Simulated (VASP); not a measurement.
# SrTl (P4/mmm) in VASP: further runs, part 2 of 2

VASP 6.6.1. The steps go on from the part before.

## (4) Single point, r2SCAN (strain +0.000 along x and y, -0.025 along z)

POSCAR reads:

```
SrTl
1.0
    4.0320000000      0.0000000000      0.0000000000
    0.0000000000      4.0320000000      0.0000000000
    0.0000000000      0.0000000000      3.9312000000
Sr Tl
1 1
Direct
    0.0000000000      0.0000000000      0.0000000000
    0.5000000000      0.5000000000      0.5000000000
```

INCAR.step1 reads:

```
SYSTEM = SrTl
PREC = Accurate
ENCUT = 520
ISMEAR = 0
SIGMA = 0.15
LREAL = .False.
LASPH = .True.
NELM = 80
NBANDS = 18
GGA = PE
ALGO = Normal
EDIFF = 1E-4
LWAVE = .True.
LCHARG = .False.
```

INCAR.step2 reads:

```
SYSTEM = SrTl
PREC = Accurate
ENCUT = 520
EDIFF = 1E-6
ISMEAR = 0
SIGMA = 0.15
LREAL = .False.
LASPH = .True.
NELM = 80
ALGO = Normal
ISIF = 2
LWAVE = .False.
LCHARG = .True.
METAGGA = R2SCAN
LMIXTAU = .True.
LELF = .True.
LVHAR = .True.
NBANDS = 18
ISTART = 1
```

KPOINTS reads:

```
Automatic mesh
0
Gamma
  12 12 12
  0 0 0
```

Potentials or basis: VASP PAW PBE potentials, release 64 (Sr_sv, Tl_d).

Run with:

```bash
cat potpaw_PBE.64/Sr_sv/POTCAR potpaw_PBE.64/Tl_d/POTCAR > POTCAR
cp INCAR.step1 INCAR
mpirun -np 1 vasp_std > vasp.out
cp INCAR.step2 INCAR
mpirun -np 1 vasp_std > vasp.out
```

OUTCAR:

```text
SYSTEM = SrTl
   PREC = Accurate
   ENCUT = 520
   EDIFF = 1E-6
   ISMEAR = 0
   LREAL = .False.
   LASPH = .True.
   NELM = 80
   ISIF = 2
   METAGGA = R2SCAN
   ISTART = 1

 ion  position               nearest neighbor table
   1  0.000  0.000  0.000-   2 3.46   2 3.46   2 3.46   2 3.46   2 3.46   2 3.46   2 3.46   2 3.46

   2  0.500  0.500  0.500-   1 3.46   1 3.46   1 3.46   1 3.46   1 3.46   1 3.46   1 3.46   1 3.46

  LATTYP: Found a simple tetragonal cell.
 ALAT       =     4.0320000000
 C/A-ratio  =     0.9750000000

  Lattice vectors:
[... 694 lines left out ...]

  FORCE on cell =-STRESS in cart. coord.  units (eV):
  Direction    XX          YY          ZZ          XY          YZ          ZX
  --------------------------------------------------------------------------------------
  -------------------------------------------------------------------------------------
  Total        0.5737524      0.5737524      0.8311956      0.0000000     -0.0000000      0.0000000
  in kB       14.3836443     14.3836443     20.8375977      0.0000000     -0.0000000      0.0000000
  external PRESSURE =      16.5349621 kB  Pullay stress =       0.0000000 kB

 VOLUME and BASIS-vectors are now :
 -----------------------------------------------------------------------------
  energy-cutoff  :      520.00
  volume of cell :       63.91
      direct lattice vectors                 reciprocal lattice vectors
     4.032000000  0.000000000  0.000000000     0.248015873  0.000000000  0.000000000
     0.000000000  4.032000000  0.000000000     0.000000000  0.248015873  0.000000000
     0.000000000  0.000000000  3.931200000     0.000000000  0.000000000  0.254375254

 POSITION                                       TOTAL-FORCE (eV/Angst)
 -----------------------------------------------------------------------------------
      0.00000      0.00000      0.00000         0.000000      0.000000      0.000000
      2.01600      2.01600      1.96560         0.000000      0.000000      0.000000
 -----------------------------------------------------------------------------------
    total drift:                                0.000000      0.000000      0.000000

  FREE ENERGIE OF THE ION-ELECTRON SYSTEM (eV)
  ---------------------------------------------------
  free  energy   TOTEN  =       -69.3030292506 eV

  energy  without entropy=      -69.2895235286  energy(sigma->0) =      -69.29627639
```

OSZICAR.step1:

```text
N       E                     dE             d eps       ncg     rms          rms(c)
DAV:   1     0.111037404885E+03    0.11104E+03   -0.11828E+04  7064   0.117E+03
DAV:   2    -0.126936957277E+01   -0.11231E+03   -0.11045E+03  8032   0.256E+02
DAV:   3    -0.470367964208E+01   -0.34343E+01   -0.34174E+01 11358   0.352E+01
DAV:   4    -0.475945732738E+01   -0.55778E-01   -0.55678E-01  8780   0.361E+00
DAV:   5    -0.476032233369E+01   -0.86501E-03   -0.86472E-03  9608   0.426E-01    0.174E+01
DAV:   6    -0.469019147462E+01    0.70131E-01   -0.16680E-01  7728   0.289E+00    0.971E+00
DAV:   7    -0.468139426785E+01    0.87972E-02   -0.77528E-02  7654   0.231E+00    0.846E-01
DAV:   8    -0.467998722783E+01    0.14070E-02   -0.13841E-02 10330   0.713E-01    0.113E-01
DAV:   9    -0.468010941443E+01   -0.12219E-03   -0.36569E-04  6656   0.107E-01    0.613E-02
DAV:  10    -0.468016236092E+01   -0.52946E-04   -0.37282E-05  4954   0.424E-02
   1 F= -.46801624E+01 E0= -.46721351E+01  d E =-.160545E-01
```

Wall time 18 min (1 thread of Intel Xeon 8259CL, shared host); peak memory 0.36 GiB.

What came out:

- Free energy: -69.3030 eV
- Pressure: 1.7 GPa
- Band gap on the k mesh: zero (an odd number of electrons rules out a gap without spin polarisation)

Stress tensor (GPa, compression positive):
```
1.44 0.00 0.00
0.00 1.44 0.00
0.00 0.00 2.08
```

Caveat: the cell differs from its parent crystal (strain +0.000 along x and y, -0.025 along z); the PAW data sets were made with another functional, which shifts forces and pressure a little; spin-orbit coupling is left out, which moves the levels of the heavy elements.

## (5) Single point, r2SCAN (strain -0.025 along x and y, +0.025 along z)

POSCAR reads:

```
SrTl
1.0
    3.9312000000      0.0000000000      0.0000000000
    0.0000000000      3.9312000000      0.0000000000
    0.0000000000      0.0000000000      4.1328000000
Sr Tl
1 1
Direct
    0.0000000000      0.0000000000      0.0000000000
    0.5000000000      0.5000000000      0.5000000000
```

INCAR.step1 reads:

```
PREC = Accurate
ENCUT = 520
ISMEAR = 0
SIGMA = 0.15
LREAL = False
LASPH = True
NELM = 80
NBANDS = 18
GGA = PE
ALGO = Normal
EDIFF = 1E-4
LWAVE = True
LCHARG = False
```

INCAR.step2 reads:

```
PREC = Accurate
ENCUT = 520
EDIFF = 1E-6
ISMEAR = 0
SIGMA = 0.15
LREAL = False
LASPH = True
NELM = 80
ALGO = Normal
ISIF = 2
LWAVE = False
LCHARG = False
METAGGA = R2SCAN
LMIXTAU = True
NBANDS = 18
ISTART = 1
```

KPOINTS reads:

```
regular mesh
0
Gamma
  12 12 12
```

Run with:

```bash
cat potpaw_PBE.64/Sr_sv/POTCAR potpaw_PBE.64/Tl_d/POTCAR > POTCAR
cp INCAR.step1 INCAR
mpirun -np 1 vasp_std > vasp.out
cp INCAR.step2 INCAR
mpirun -np 1 vasp_std > vasp.out
```

It took 16 min on 1 thread of Intel Xeon 8259CL, shared host; peak memory 0.36 GiB.

Results (log left out):

```
Free energy            : -69.2974 eV
Pressure               : 1.7 GPa
Band gap on the k mesh : zero (an odd number of electrons rules out a gap without spin polarisation)
```

Stress tensor (GPa, compression positive):
```
2.03 0.00 0.00
0.00 2.03 0.00
0.00 0.00 1.05
```

Levels at points of the mesh, in eV from the Fermi level:
| k point | band 8 | band 9 | band 10 | band 11 | band 12 | band 13 | band 14 | band 15 | band 16 | band 17 |
| --- | --- | --- | --- | --- | --- | --- | --- | --- | --- | --- |
| (0.00, 0.00, 0.00) | -11.85 | -11.83 | -8.44 | 1.42 | 1.53 | 2.51 | 3.36 | 3.36 | 5.46 | 5.46 |
| (0.50, 0.00, 0.00) | -11.84 | -11.79 | -6.71 | -3.08 | 1.32 | 1.97 | 2.05 | 5.47 | 6.66 | 6.67 |
| (0.50, 0.50, 0.00) | -11.87 | -11.68 | -6.14 | -0.90 | -0.90 | 1.55 | 3.85 | 3.85 | 4.62 | 4.70 |
| (0.00, 0.00, 0.50) | -11.83 | -11.82 | -6.98 | -3.17 | 1.85 | 1.96 | 1.96 | 5.68 | 5.89 | 7.28 |
| (0.50, 0.00, 0.50) | -11.89 | -11.70 | -6.40 | -1.13 | -0.92 | 1.30 | 4.13 | 4.35 | 5.30 | 5.30 |
| (0.50, 0.50, 0.50) | -11.70 | -11.67 | -4.86 | -1.65 | -1.65 | -1.64 | 4.91 | 5.01 | 5.01 | 6.61 |

Caveat: the cell differs from its parent crystal (strain -0.025 along x and y, +0.025 along z); the PAW data sets were made with another functional, which shifts forces and pressure a little; spin-orbit coupling is left out, which moves the levels of the heavy elements.

## (6) Single point, r2SCAN (strain +0.050 along x and y, +0.025 along z)

POSCAR reads:

```
SrTl
1.0
    4.2336000000      0.0000000000      0.0000000000
    0.0000000000      4.2336000000      0.0000000000
    0.0000000000      0.0000000000      4.1328000000
Sr Tl
1 1
Direct
    0.0000000000      0.0000000000      0.0000000000
    0.5000000000      0.5000000000      0.5000000000
```

INCAR.step1 reads:

```
  ALGO = Normal
  EDIFF = 1E-4
  ENCUT = 520
  GGA = PE
  ISMEAR = 0
  LASPH = T
  LCHARG = F
  LREAL = F
  LWAVE = T
  NBANDS = 18
  NELM = 80
  PREC = Accurate
  SIGMA = 0.15
```

INCAR.step2 reads:

```
  ALGO = Normal
  EDIFF = 1E-7
  ENCUT = 520
  ISIF = 2
  ISMEAR = 0
  ISTART = 1
  LASPH = T
  LCHARG = T
  LELF = T
  LMIXTAU = T
  LREAL = F
  LVHAR = T
  LWAVE = F
  METAGGA = R2SCAN
  NBANDS = 18
  NELM = 80
  PREC = Accurate
  SIGMA = 0.15
```

KPOINTS reads:

```
k-points
0
Gamma
  12 12 12
```

Potentials or basis: VASP PAW PBE potentials, release 64 (Sr_sv, Tl_d).

Run with:

```bash
cat potpaw_PBE.64/Sr_sv/POTCAR potpaw_PBE.64/Tl_d/POTCAR > POTCAR
cp INCAR.step1 INCAR
mpirun -np 1 vasp_std > vasp.out
cp INCAR.step2 INCAR
mpirun -np 1 vasp_std > vasp.out
```

Wall time 8.9 min (1 thread of Intel Xeon 8259CL, shared host); peak memory 0.4 GiB.

It converged, with:

```yaml
Free_energy: -69.2659 eV
Pressure: -2.3 GPa
Band_gap_on_the_k_mesh: zero (an odd number of electrons rules out a gap without spin polarisation)
```

Stress tensor (GPa, compression positive):
```
-2.49  0.00  0.00
 0.00 -2.49  0.00
 0.00  0.00 -2.05
```

Levels at points of the mesh, in eV from the Fermi level:
```
           k point  band 7  band 8  band 9  band 10  band 11  band 12  band 13  band 14  band 15  band 16
(0.00, 0.00, 0.00)  -11.75  -11.74  -11.74    -7.90     1.50     1.52     2.54     2.54     2.92     4.04
(0.50, 0.00, 0.00)  -11.76  -11.73  -11.71    -6.67    -2.82     1.60     1.92     1.95     5.10     5.65
(0.50, 0.50, 0.00)  -11.78  -11.78  -11.64    -6.20    -0.99    -0.99     1.10     3.91     3.91     4.53
(0.00, 0.00, 0.50)  -11.77  -11.74  -11.70    -6.56    -2.77     1.64     1.64     2.02     5.01     5.84
(0.50, 0.00, 0.50)  -11.78  -11.76  -11.63    -6.09    -0.97    -0.89     1.23     3.68     3.78     4.28
(0.50, 0.50, 0.50)  -11.80  -11.64  -11.63    -5.02    -1.30    -1.29    -1.29     4.20     4.20     4.21
```

Caveat: the cell differs from its parent crystal (strain +0.050 along x and y, +0.025 along z); the PAW data sets were made with another functional, which shifts forces and pressure a little; spin-orbit coupling is left out, which moves the levels of the heavy elements.

## (7) Overview

```csv
cell,gap on the mesh (eV),pressure (GPa)
"a = 3.830, b = 3.830, c = 4.032 Å, 2 atoms",none,5.1
"a = 3.931, b = 3.931, c = 3.830 Å, 2 atoms",none,5.1
"a = 4.032, b = 4.032, c = 3.931 Å, 2 atoms",none,1.7
"a = 3.931, b = 3.931, c = 4.133 Å, 2 atoms",none,1.7
"a = 4.234, b = 4.234, c = 4.133 Å, 2 atoms",none,-2.3
```

Alike in all rows: task single point; level r2SCAN; potentials or basis VASP PAW PBE potentials, release 64 (Sr_sv, Tl_d); no spin polarisation; k mesh 12 × 12 × 12; cutoff (eV) 520; smearing gaussian 0.15 eV.

Caveats: the PAW data sets were made with another functional, which shifts forces and pressure a little; spin-orbit coupling is left out, which moves the levels of the heavy elements; the cell stands under pressure (at least some runs).

Absolute energies hang on the potentials; compare differences alone.
